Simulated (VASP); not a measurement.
# CoOs (P-6m2) in VASP: further runs, part 2 of 2

VASP 6.6.1.

### 3 Single point, PBEsol, collinear spin, ferromagnetic start (9.41 Å³/atom)

This run uses another cell than the first one, of 9.41 Å³/atom.

INCAR reads:

```
  PREC = Accurate
  ENCUT = 690
  EDIFF = 1E-6
  ISMEAR = -1
  SIGMA = 0.1
  LREAL = False
  LASPH = True
  NELM = 200
  ALGO = Normal
  ISIF = 2
  LWAVE = False
  LCHARG = False
  ISPIN = 2
  MAGMOM = 2 0
  LORBIT = 11
  LMAXMIX = 4
  GGA = PS
  NBANDS = 28
  GGA_COMPAT = False
```

KPOINTS reads:

```
regular mesh
0
Gamma
  14 14 8
```

POSCAR reads:

```
CoOs
1.0
    2.4161783581      0.0000000000      0.0000000000
   -1.2080891790      2.0924718382      0.0000000000
    0.0000000000      0.0000000000      3.7234429711
Co Os
1 1
Direct
    0.6666666667      0.3333333333      0.5000000000
    0.3333333333      0.6666666667      0.0000000000
```

Potentials or basis: VASP PAW PBE potentials, release 64 (Co_sv, Os_sv_GW).

Run with:

```bash
$ cat potpaw_PBE.64/Co_sv/POTCAR potpaw_PBE.64/Os_sv_GW/POTCAR > POTCAR
$ mpirun -np 1 vasp_std > vasp.out
```

Wall time 3.5 min (1 thread of Intel Xeon Platinum 8375C at 2.90GHz (Ice Lake), shared host); peak memory 0.29 GiB.

It converged, with:

* Free energy: -18.7490 eV
* Pressure: 163.2 GPa
* Net moment: 0.00 μB per cell
* Valence electrons inside the program's atomic spheres: Co 15.43; Os 16.45

Stress tensor (GPa, compression positive):
```
165.39   0.00   0.00
  0.00 165.39   0.00
  0.00   0.00 158.70
```

Levels at points of the mesh, in eV from the Fermi level:
Spin up:
```csv
k point,band 14,band 15,band 16,band 17,band 18,band 19
"(0.00, 0.00, 0.00)",-2.37,-2.37,-2.32,-2.32,0.52,1.82
"(0.50, 0.00, 0.00)",-2.78,-2.17,-0.12,2.20,3.25,4.72
"(0.00, 0.00, 0.50)",-3.40,-3.16,-3.16,-0.60,-0.60,1.77
"(0.50, 0.00, 0.50)",-1.33,-1.18,0.02,0.71,2.03,4.05
```
Spin down:
| k point | band 13 | band 14 | band 15 | band 16 | band 17 | band 18 | band 19 | band 20 |
| --- | --- | --- | --- | --- | --- | --- | --- | --- |
| (0.00, 0.00, 0.00) | -2.98 | -2.38 | -2.38 | -2.32 | -2.32 | 0.52 | 1.82 | 1.82 |
| (0.50, 0.00, 0.00) | -3.46 | -2.78 | -2.17 | -0.12 | 2.20 | 3.25 | 4.72 | 8.51 |
| (0.00, 0.00, 0.50) | -4.65 | -3.40 | -3.17 | -3.17 | -0.60 | -0.60 | 1.77 | 1.77 |
| (0.50, 0.00, 0.50) | -2.11 | -1.33 | -1.18 | 0.02 | 0.71 | 2.03 | 4.05 | 4.75 |

Caveat: the stress differs along the axes, from 159 to 165 GPa; the moments typed at the start vanished in this run; the PAW data sets were made with another functional, which shifts forces and pressure a little; spin-orbit coupling is left out, which moves the levels of the heavy elements.

### 4 Single point, PBEsol, collinear spin, ferromagnetic start (13.99 Å³/atom)

This run uses another cell than the first one, of 13.99 Å³/atom.

INCAR reads:

```
PREC = Accurate
ENCUT = 520
EDIFF = 1E-6
ISMEAR = -1
SIGMA = 0.1
LREAL = F
LASPH = T
NELM = 150
ALGO = Normal
ISIF = 2
LWAVE = F
LCHARG = F
ISPIN = 2
MAGMOM = 2 0
LORBIT = 11
LMAXMIX = 4
GGA = PS
NBANDS = 20
```

KPOINTS reads:

```
Automatic mesh
0
Gamma
  14 14 8
```

POSCAR reads:

```
CoOs
1.0
    2.7575029040      0.0000000000      0.0000000000
   -1.3787514520      2.3880675658      0.0000000000
    0.0000000000      0.0000000000      4.2494399352
Co Os
1 1
Direct
    0.6666666667      0.3333333333      0.5000000000
    0.3333333333      0.6666666667      0.0000000000
```

Potentials or basis: VASP PAW PBE potentials, release 64 (Co, Os).

Run with:

```bash
$ cat potpaw_PBE.64/Co/POTCAR potpaw_PBE.64/Os/POTCAR > POTCAR
$ mpirun -np 1 vasp_std > vasp.out
```

Wall time 2.7 min (1 thread of Oxide Virtual Turin-like, shared host); peak memory 0.21 GiB.

The run converged. Its results:

* Free energy: -19.3270 eV
* Pressure: -33.0 GPa
* Net moment: 1.06 μB per cell
* Site moments: Co +1.12; Os -0.04 μB
* Valence electrons inside the program's atomic spheres: Co 8.08; Os 7.14

Stress tensor (GPa, compression positive):
```
-33.57   0.00   0.00
  0.00 -33.57   0.00
  0.00   0.00 -31.93
```

Levels at points of the mesh, in eV from the Fermi level:
Spin up:
| k point | band 6 | band 7 | band 8 | band 9 | band 10 | band 11 | band 12 | band 13 |
| --- | --- | --- | --- | --- | --- | --- | --- | --- |
| (0.00, 0.00, 0.00) | -1.84 | -1.84 | -1.72 | -1.72 | 0.38 | 0.91 | 0.91 | 7.57 |
| (0.50, 0.00, 0.00) | -1.99 | -1.71 | -0.82 | 0.94 | 1.32 | 2.51 | 5.18 | 8.81 |
| (0.00, 0.00, 0.50) | -2.52 | -2.27 | -2.27 | -0.78 | -0.78 | 0.83 | 0.83 | 13.00 |
| (0.50, 0.00, 0.50) | -1.06 | -0.95 | -0.45 | 0.12 | 1.34 | 2.12 | 2.53 | 7.55 |
Spin down:
| k point | band 5 | band 6 | band 7 | band 8 | band 9 | band 10 | band 11 | band 12 |
| --- | --- | --- | --- | --- | --- | --- | --- | --- |
| (0.00, 0.00, 0.00) | -1.13 | -0.97 | -0.97 | -0.81 | -0.81 | 0.37 | 1.09 | 1.09 |
| (0.50, 0.00, 0.00) | -2.11 | -1.33 | -0.79 | 0.46 | 1.36 | 2.11 | 2.53 | 5.25 |
| (0.00, 0.00, 0.50) | -2.49 | -1.40 | -1.34 | -1.34 | 0.03 | 0.03 | 1.00 | 1.00 |
| (0.50, 0.00, 0.50) | -0.73 | -0.71 | -0.19 | 0.25 | 0.52 | 1.75 | 2.42 | 2.55 |

Caveat: the cell stands under tension; the PAW data sets were made with another functional, which shifts forces and pressure a little; spin-orbit coupling is left out, which moves the levels of the heavy elements.

### 5 Single point, PBEsol, collinear spin, ferromagnetic start (15.90 Å³/atom)

This run uses another cell than the first one, of 15.90 Å³/atom.

INCAR reads:

```
PREC = Accurate ; ENCUT = 520
EDIFF = 1E-6 ; ISMEAR = -1
SIGMA = 0.1 ; LREAL = False
LASPH = True ; NELM = 150
ALGO = Normal ; ISIF = 2
LWAVE = False ; LCHARG = False
ISPIN = 2 ; MAGMOM = 2 0
LORBIT = 11 ; LMAXMIX = 4
GGA = PS ; NBANDS = 20
```

KPOINTS is that of step 4.

POSCAR reads:

```
CoOs
1.0
    2.8775425513      0.0000000000      0.0000000000
   -1.4387712756      2.4920249499      0.0000000000
    0.0000000000      0.0000000000      4.4344266022
Co Os
1 1
Direct
    0.6666666667      0.3333333333      0.5000000000
    0.3333333333      0.6666666667      0.0000000000
```

Potentials or basis: VASP PAW PBE potentials, release 64 (Co, Os).

Run with:

```bash
$ cat potpaw_PBE.64/Co/POTCAR potpaw_PBE.64/Os/POTCAR > POTCAR
$ mpirun -np 1 vasp_std > vasp.out
```

OUTCAR:

```text
PREC = Accurate
   ENCUT = 520
   EDIFF = 1E-6
   ISMEAR = -1
   LREAL = False
   LASPH = True
   NELM = 150
   ISIF = 2
   ISPIN = 2
   LORBIT = 11
   GGA = PS

 ion  position               nearest neighbor table
   1  0.667  0.333  0.500-   2 2.77   2 2.77   2 2.77   2 2.77   2 2.77   2 2.77
   2  0.333  0.667  0.000-   1 2.77   1 2.77   1 2.77   1 2.77   1 2.77   1 2.77

  LATTYP: Found a hexagonal cell.
 ALAT       =     2.8775425513
 C/A-ratio  =     1.5410464044

  Lattice vectors:

[... 1319 lines left out ...]
  external PRESSURE =    -455.5409655 kB  Pullay stress =       0.0000000 kB

 VOLUME and BASIS-vectors are now :
 -----------------------------------------------------------------------------
  energy-cutoff  :      520.00
  volume of cell :       31.80
      direct lattice vectors                 reciprocal lattice vectors
     2.877542551  0.000000000  0.000000000     0.347518753  0.200640046  0.000000000
    -1.438771276  2.492024950  0.000000000     0.000000000  0.401280092  0.000000000
     0.000000000  0.000000000  4.434426602     0.000000000  0.000000000  0.225508299

 POSITION                                       TOTAL-FORCE (eV/Angst)
 -----------------------------------------------------------------------------------
      1.43877      0.83067      2.21721         0.000000      0.000000      0.000000
     -0.00000      1.66135      0.00000        -0.000000      0.000000      0.000000
 -----------------------------------------------------------------------------------
    total drift:                               -0.000000      0.000000      0.000000

  FREE ENERGIE OF THE ION-ELECTRON SYSTEM (eV)
  ---------------------------------------------------
  free  energy   TOTEN  =       -18.3592473838 eV

  energy  without entropy=      -18.2593590659  energy(sigma->0) =      -18.30930322

 total charge

# of ion       s       p       d       tot
------------------------------------------
    1        0.377   0.356   7.136   7.870
    2        0.584   0.508   5.747   6.839
--------------------------------------------------
tot          0.961   0.864  12.883  14.708

 magnetization (x)

# of ion       s       p       d       tot
------------------------------------------
    1        0.002  -0.008   1.568   1.562
    2       -0.004  -0.021  -0.007  -0.032
--------------------------------------------------
tot         -0.002  -0.028   1.560   1.530
```

OSZICAR:

```text
N       E                     dE             d eps       ncg     rms          rms(c)
DAV:   1     0.874747405202E+02    0.87475E+02   -0.72371E+03  9632   0.907E+02
DAV:   2    -0.153380092628E+02   -0.10281E+03   -0.88948E+02  9704   0.225E+02
DAV:   3    -0.209131099995E+02   -0.55751E+01   -0.52931E+01 11192   0.555E+01
DAV:   4    -0.209791713187E+02   -0.66061E-01   -0.65974E-01 10736   0.552E+00
DAV:   5    -0.209806232471E+02   -0.14519E-02   -0.14519E-02 10984   0.885E-01    0.162E+01
DAV:   6    -0.325796609616E+02   -0.11599E+02   -0.35087E+01 10884   0.113E+02    0.365E+01
DAV:   7    -0.187026968629E+02    0.13877E+02   -0.76245E+00 12444   0.582E+01    0.705E+00
DAV:   8    -0.189183198448E+02   -0.21562E+00   -0.25369E+00 13832   0.255E+01    0.900E+00
DAV:   9    -0.183866079276E+02    0.53171E+00   -0.62179E-01 14000   0.114E+01    0.243E+00
DAV:  10    -0.183592420904E+02    0.27366E-01   -0.56644E-02 14496   0.348E+00    0.494E-01
DAV:  11    -0.183594043239E+02   -0.16223E-03   -0.90670E-03 13136   0.882E-01    0.202E-01
DAV:  12    -0.183592809486E+02    0.12338E-03   -0.42567E-04 11984   0.193E-01    0.832E-02
DAV:  13    -0.183592723982E+02    0.85504E-05   -0.10286E-04 14016   0.138E-01    0.817E-02
DAV:  14    -0.183592589916E+02    0.13407E-04   -0.22305E-05 12252   0.645E-02    0.537E-02
DAV:  15    -0.183592509930E+02    0.79986E-05   -0.54680E-06 10244   0.335E-02    0.317E-02
DAV:  16    -0.183592483667E+02    0.26262E-05   -0.15636E-06  5468   0.178E-02    0.173E-02
DAV:  17    -0.183592473838E+02    0.98296E-06   -0.75134E-07  5468   0.930E-03
   1 F= -.18359247E+02 E0= -.18309303E+02  d E =-.998883E-01  mag=     1.4915
```

stdout:

```text
POSCAR found type information on POSCAR CoOs
 POSCAR found :  2 types and       2 ions
 scaLAPACK will be used
 -----------------------------------------------------------------------------
|                                                                             |
|                                                                             |
|     You enforced a specific xc type in the INCAR file but a different       |
|     I HOPE YOU KNOW WHAT YOU ARE DOING!                                     |
|                                                                             |
 -----------------------------------------------------------------------------

 LDA part: xc-table for (Slater+PW92), standard interpolation
 POSCAR, INCAR and KPOINTS ok, starting setup
 FFT: planning ... GRIDC
 FFT: planning ... GRID_SOFT
 FFT: planning ... GRID
 WAVECAR not read
 entering main loop
```

It took 4 min on 1 thread of Oxide Virtual Turin-like, shared host; peak memory 0.22 GiB.

Results:

```
Free energy                                           : -18.3592 eV
Pressure                                              : -45.6 GPa
Net moment                                            : 1.49 μB per cell
Site moments                                          : Co +1.56; Os -0.03 μB
Valence electrons inside the program's atomic spheres : Co 7.87; Os 6.84
```

Caveat: the cell stands under tension; the PAW data sets were made with another functional, which shifts forces and pressure a little; spin-orbit coupling is left out, which moves the levels of the heavy elements.
